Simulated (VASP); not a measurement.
# BW2 (I4/mcm) in VASP: further runs

Runs on BW2. Level: PBEsol. Tasks: single point.

All numbers are computed with VASP 6.6.1; they aren't measurements. Logs are shortened: lines on timing, memory, paths and dates and some standing lists are left out, and cuts for length are marked.

## 1. The cell of the first run

Symmetry: I4/mcm, No. 140, tetragonal system. Conventional cell: a = 5.471 Å, b = 5.471 Å, c = 4.941 Å, α = 90.00°, β = 90.00°, γ = 90.00°. B (site symmetry 422) has 8 W at 2.37 Å and 2 B at 2.47 Å within 3.1 Å. W (site symmetry m2m) has 4 B at 2.37 Å and 11 W at 2.65 to 3.10 Å within 3.1 Å.

## 2. Single point, PBEsol (uniaxial strain along c: +4.0 %, then relaxed in part)

INCAR reads:

```
PREC = Accurate
ENCUT = 520
EDIFF = 1E-7
ISMEAR = 0
SIGMA = 0.1
LREAL = False
LASPH = True
NELM = 60
ALGO = Fast
ISIF = 2
LWAVE = False
LCHARG = True
GGA = PS
LELF = True
LVHAR = True
NBANDS = 74
```

KPOINTS reads:

```
regular mesh
0
Gamma
  6 6 8
```

POSCAR reads:

```
BW2
1.0
    5.4710480640      0.0000000000      0.0000000000
    0.0000000000      5.4710480640      0.0000000000
    0.0000000000      0.0000000000      4.9407243082
B W
4 8
Direct
    0.0000000000      0.0000000000      0.2500000000
    0.0000000000      0.0000000000      0.7500000000
    0.5000000000      0.5000000000      0.7500000000
    0.5000000000      0.5000000000      0.2500000000
    0.1710793004      0.6710793004      0.0000000000
    0.3289206996      0.1710793004      0.0000000000
    0.3289206996      0.8289206996      0.5000000000
    0.1710793004      0.3289206996      0.5000000000
    0.6710793004      0.1710793004      0.5000000000
    0.8289206996      0.6710793004      0.5000000000
    0.8289206996      0.3289206996      0.0000000000
    0.6710793004      0.8289206996      0.0000000000
```

Potentials or basis: VASP PAW PBE potentials, release 64 (B, W_sv).

Started as:

```
$ cat potpaw_PBE.64/B/POTCAR potpaw_PBE.64/W_sv/POTCAR > POTCAR
$ mpirun -np 1 vasp_std > vasp.out
```

OUTCAR:

```text
PREC = Accurate
   ENCUT = 520
   EDIFF = 1E-7
   ISMEAR = 0
   LREAL = False
   LASPH = True
   NELM = 60
   ISIF = 2
   GGA = PS

 ion  position               nearest neighbor table
   1  0.000  0.000  0.250-   5 2.37   6 2.37   7 2.37   8 2.37   9 2.37  10 2.37  11 2.37  12 2.37

   2  0.000  0.000  0.750-   5 2.37   6 2.37   7 2.37   8 2.37   9 2.37  10 2.37  11 2.37  12 2.37

   3  0.500  0.500  0.750-   5 2.37   6 2.37   7 2.37   8 2.37   9 2.37  10 2.37  11 2.37  12 2.37
[... 5 lines left out ...]
   6  0.329  0.171  0.000-   1 2.37   2 2.37   3 2.37   4 2.37  12 2.65   8 2.76   8 2.76   5 2.87
                            11 2.87   5 2.87  11 2.87   7 3.10   9 3.10   9 3.10   7 3.10
   7  0.329  0.829  0.500-   1 2.37   2 2.37   3 2.37   4 2.37   9 2.65   5 2.76   5 2.76  10 2.87
                             8 2.87   8 2.87  10 2.87   6 3.10  12 3.10  12 3.10   6 3.10
   8  0.171  0.329  0.500-   1 2.37   2 2.37   3 2.37   4 2.37  10 2.65   6 2.76   6 2.76   7 2.87
                             9 2.87   7 2.87   9 2.87   5 3.10  11 3.10  11 3.10   5 3.10
   9  0.671  0.171  0.500-   1 2.37   2 2.37   3 2.37   4 2.37   7 2.65  11 2.76  11 2.76   8 2.87
                            10 2.87  10 2.87   8 2.87   6 3.10  12 3.10  12 3.10   6 3.10
  10  0.829  0.671  0.500-   1 2.37   2 2.37   3 2.37   4 2.37   8 2.65  12 2.76  12 2.76   7 2.87
                             9 2.87   9 2.87   7 2.87  11 3.10  11 3.10   5 3.10   5 3.10
  11  0.829  0.329  0.000-   1 2.37   2 2.37   3 2.37   4 2.37   5 2.65   9 2.76   9 2.76  12 2.87
                             6 2.87  12 2.87   6 2.87  10 3.10  10 3.10   8 3.10   8 3.10
  12  0.671  0.829  0.000-   1 2.37   2 2.37   3 2.37   4 2.37   6 2.65  10 2.76  10 2.76  11 2.87
                             5 2.87  11 2.87   5 2.87   9 3.10   7 3.10   9 3.10   7 3.10

  LATTYP: Found a simple tetragonal cell.
 ALAT       =     5.4710480640
 C/A-ratio  =     0.9030672461

  Lattice vectors:

 A1 = (   5.4710480640,   0.0000000000,   0.0000000000)
 A2 = (   0.0000000000,   5.4710480640,   0.0000000000)
 A3 = (   0.0000000000,   0.0000000000,   4.9407243082)

Analysis of symmetry for initial positions (statically):
=====================================================================
 Subroutine PRICEL returns following result:

  LATTYP: Found a body centered tetragonal cell.
 ALAT       =     5.4710480640
 C/A-ratio  =     0.9030672461

  Lattice vectors:

 A1 = (  -2.7355240320,  -2.7355240320,  -2.4703621541)
 A2 = (   2.7355240320,   2.7355240320,  -2.4703621541)
 A3 = (   2.7355240320,  -2.7355240320,   2.4703621541)

   2 primitive cells build up your supercell.

 Routine SETGRP: Setting up the symmetry group for a
 simple tetragonal supercell.

 Subroutine GETGRP returns: Found 16 space group operations
[... 154 lines left out ...]
   EFERMI_NEDOS =   21; number of points for ismear=-14 and -15
   IALGO  =     68    algorithm
   IMIX   =      4    mixing-type and parameters
     AMIX     =   0.40;   BMIX     =  1.00
     AMIX_MAG =   1.60;   BMIX_MAG =  1.00
  volume/ion in A,a.u.               =      12.32        83.17
  Fermi-wavevector in a.u.,A,eV,Ry     =   1.543731  2.917228 32.424099  2.383104
  Thomas-Fermi vector in A             =   2.649352
   LORBIT       =      0    0 simple, 1 ext, 2 COOP (PROOUT), +10 PAW based schemes
   GGA     = PS    functional components
   LHFCALC =     F    Hartree Fock is set to
   AEXX    =    0.0000 exact exchange contribution
   IVDW    =     0    specifies the selected vdW correction
   LEPSILON=     F    determine dielectric tensor
   LRPA    =     F    only Hartree local field effects (RPA)
 non-spin polarized calculation
 RMM-DIIS sequential band-by-band and
 Gauss-broadening in eV      SIGMA  =   0.10
  energy-cutoff  :      520.00
  volume of cell :      147.89
 maximum number of plane-waves:      4032
 NGX is ok and might be reduce to    42
   NGX = 21   NGY = 21   NGZ = 19

 number of electron     123.9999990 magnetization

 Free energy of the ion-electron system (eV)
  ---------------------------------------------------
  ext. energy  EPLUGINS =         0.00000000
  ---------------------------------------------------
  free energy    TOTEN  =      -141.94627249 eV

  energy without entropy =     -141.91712798  energy(sigma->0) =     -141.93170024

 E-fermi :  11.2917     XC(G=0): -13.7393

 val. band max:       11.2736291195   @ k =   0.0000   0.0000   0.5000
 cond. band min:      11.3007593135   @ k =   0.5000   0.0000   0.1250
 fundamental gap:      0.0271301940
 Fermi energy:        11.2917380615

 k-point     1 :       0.0000    0.0000    0.0000
  band No.  band energies     occupation
      1     -62.8868      2.00000
      2     -62.8071      2.00000
      3     -62.7966      2.00000
      4     -62.7966      2.00000
      5     -62.7954      2.00000
      6     -62.7634      2.00000
[... 1837 lines left out ...]
     73      14.3622      0.00000
     74      14.4291      0.00000

 [... further k-points ...]

------------------------ aborting loop because EDIFF is reached ----------------------------------------

  FORCE on cell =-STRESS in cart. coord.  units (eV):
  Direction    XX          YY          ZZ          XY          YZ          ZX
  --------------------------------------------------------------------------------------
  -------------------------------------------------------------------------------------
  Total        0.6755628      0.6755628    -12.4235834      0.0000000      0.0000000      0.0000000
  in kB        7.3188805      7.3188805   -134.5940247      0.0000000      0.0000000      0.0000000
  external PRESSURE =     -39.9854212 kB  Pullay stress =       0.0000000 kB

 VOLUME and BASIS-vectors are now :
 -----------------------------------------------------------------------------
  energy-cutoff  :      520.00
  volume of cell :      147.89
      direct lattice vectors                 reciprocal lattice vectors
     5.471048064  0.000000000  0.000000000     0.182780335  0.000000000  0.000000000
     0.000000000  5.471048064  0.000000000     0.000000000  0.182780335  0.000000000
     0.000000000  0.000000000  4.940724308     0.000000000  0.000000000  0.202399474

 POSITION                                       TOTAL-FORCE (eV/Angst)
 -----------------------------------------------------------------------------------
      0.00000      0.00000      1.23518        -0.000000     -0.000000     -0.000000
      0.00000      0.00000      3.70554        -0.000000     -0.000000      0.000000
      2.73552      2.73552      3.70554        -0.000000     -0.000000     -0.000000
      2.73552      2.73552      1.23518        -0.000000     -0.000000      0.000000
      0.93598      3.67151      0.00000         0.002095      0.002095      0.000000
      1.79954      0.93598      0.00000        -0.002095      0.002095      0.000000
      1.79954      4.53506      2.47036        -0.002095     -0.002095     -0.000000
      0.93598      1.79954      2.47036         0.002095     -0.002095     -0.000000
      3.67151      0.93598      2.47036         0.002095      0.002095     -0.000000
      4.53506      3.67151      2.47036        -0.002095      0.002095     -0.000000
      4.53506      1.79954      0.00000        -0.002095     -0.002095      0.000000
      3.67151      4.53506      0.00000         0.002095     -0.002095      0.000000
 -----------------------------------------------------------------------------------
    total drift:                                0.000000     -0.000000     -0.000000

  FREE ENERGIE OF THE ION-ELECTRON SYSTEM (eV)
  ---------------------------------------------------
  free  energy   TOTEN  =      -141.9462724948 eV

  energy  without entropy=     -141.9171279796  energy(sigma->0) =     -141.93170024
```

stdout:

```text
POSCAR found type information on POSCAR B W
 POSCAR found :  2 types and      12 ions
 scaLAPACK will be used
 -----------------------------------------------------------------------------
|                                                                             |
|                                                                             |
|     You enforced a specific xc type in the INCAR file but a different       |
|     I HOPE YOU KNOW WHAT YOU ARE DOING!                                     |
|                                                                             |
 -----------------------------------------------------------------------------

 LDA part: xc-table for (Slater+PW92), standard interpolation
 POSCAR, INCAR and KPOINTS ok, starting setup
 FFT: planning ... GRIDC
 FFT: planning ... GRID_SOFT
 FFT: planning ... GRID
 WAVECAR not read
 entering main loop
```

It took 21 min on 1 thread of AMD EPYC 7R13, shared host; peak memory 0.47 GiB.

What came out:

* Free energy: -141.9463 eV
* Pressure: -4.0 GPa
* Band gap on the k mesh: zero (bands 62 and 63 overlap by 0.93 eV)

Forces in eV/Å, atoms in the order of the input:
```
B    0.000  0.000  0.000
B    0.000  0.000  0.000
B    0.000  0.000  0.000
B    0.000  0.000  0.000
W    0.002  0.002  0.000
W   -0.002  0.002  0.000
W   -0.002 -0.002  0.000
W    0.002 -0.002  0.000
W    0.002  0.002  0.000
W   -0.002  0.002  0.000
W   -0.002 -0.002  0.000
W    0.002 -0.002  0.000
```

Stress tensor (GPa, compression positive):
```
  0.73   0.00   0.00
  0.00   0.73   0.00
  0.00   0.00 -13.46
```

Caveat: the cell differs from its parent crystal (uniaxial strain along c: +4.0 %, then relaxed in part); the stress differs along the axes, from -13 to 1 GPa; the PAW data sets were made with another functional, which shifts forces and pressure a little; spin-orbit coupling is left out, which moves the levels of the heavy elements.

## 3. Single point, PBEsol (uniaxial strain along c: +4.0 %)

INCAR reads:

```
PREC = Accurate ; ENCUT = 520
EDIFF = 1E-6 ; ISMEAR = 0
SIGMA = 0.1 ; LREAL = False
LASPH = True ; NELM = 60
ALGO = Fast ; ISIF = 2
LWAVE = False ; LCHARG = False
GGA = PS ; NBANDS = 74
```

KPOINTS reads:

```
Automatic mesh
0
Gamma
  6 6 8
```

POSCAR reads:

```
BW2
1.0
    5.4808825926      0.0000000000      0.0000000000
    0.0000000000      5.4808825926      0.0000000000
    0.0000000000      0.0000000000      4.9407243082
B W
4 8
Direct
    0.0000000000      0.0000000000      0.2500000000
    0.0000000000      0.0000000000      0.7500000000
    0.5000000000      0.5000000000      0.7500000000
    0.5000000000      0.5000000000      0.2500000000
    0.1705438689      0.6705438689      0.0000000000
    0.3294561311      0.1705438689      0.0000000000
    0.3294561311      0.8294561311      0.5000000000
    0.1705438689      0.3294561311      0.5000000000
    0.6705438689      0.1705438689      0.5000000000
    0.8294561311      0.6705438689      0.5000000000
    0.8294561311      0.3294561311      0.0000000000
    0.6705438689      0.8294561311      0.0000000000
```

Potentials or basis: VASP PAW PBE potentials, release 64 (B, W_sv).

Started as:

```
$ cat potpaw_PBE.64/B/POTCAR potpaw_PBE.64/W_sv/POTCAR > POTCAR
$ mpirun -np 1 vasp_std > vasp.out
```

Wall time 11 min (1 thread of AMD EPYC 7R13, shared host); peak memory 0.48 GiB.

It converged, with:

```
Free energy            : -141.9449 eV
Pressure               : -5.2 GPa
Largest force          : 0.115 eV/Å
Band gap on the k mesh : zero (bands 62 and 63 overlap by 0.92 eV)
```

Forces on the atoms (eV/Å):
```
B    0.000  0.000  0.000
B    0.000  0.000  0.000
B    0.000  0.000  0.000
B    0.000  0.000  0.000
W    0.081  0.081  0.000
W   -0.081  0.081  0.000
W   -0.081 -0.081  0.000
W    0.081 -0.081  0.000
W    0.081  0.081  0.000
W   -0.081  0.081  0.000
W   -0.081 -0.081  0.000
W    0.081 -0.081  0.000
```

Stress tensor (GPa, compression positive):
```
 -0.64   0.00   0.00
  0.00  -0.64   0.00
  0.00   0.00 -14.47
```

Levels at points of the mesh, in eV from the Fermi level:
| k point | band 60 | band 61 | band 62 | band 63 | band 64 | band 65 |
| --- | --- | --- | --- | --- | --- | --- |
| (0.00, 0.00, 0.00) | -1.16 | -1.07 | -0.24 | -0.24 | -0.16 | 0.45 |
| (0.50, 0.00, 0.00) | -0.99 | -0.45 | -0.45 | 0.16 | 0.16 | 0.33 |
| (0.50, 0.50, 0.00) | -0.83 | -0.19 | -0.19 | 0.34 | 0.34 | 0.39 |
| (0.00, 0.00, 0.50) | -1.42 | -0.06 | -0.06 | 0.02 | 0.02 | 0.02 |
| (0.50, 0.00, 0.50) | -1.75 | 0.25 | 0.25 | 0.25 | 0.25 | 1.88 |
| (0.50, 0.50, 0.50) | -1.94 | 0.04 | 0.04 | 0.04 | 0.04 | 1.29 |

Caveat: the cell differs from its parent crystal (uniaxial strain along c: +4.0 %); the stress differs along the axes, from -14 to -1 GPa; the PAW data sets were made with another functional, which shifts forces and pressure a little; spin-orbit coupling is left out, which moves the levels of the heavy elements.

The gap in the log of VASP goes by the Fermi energy; the results here count the filled bands.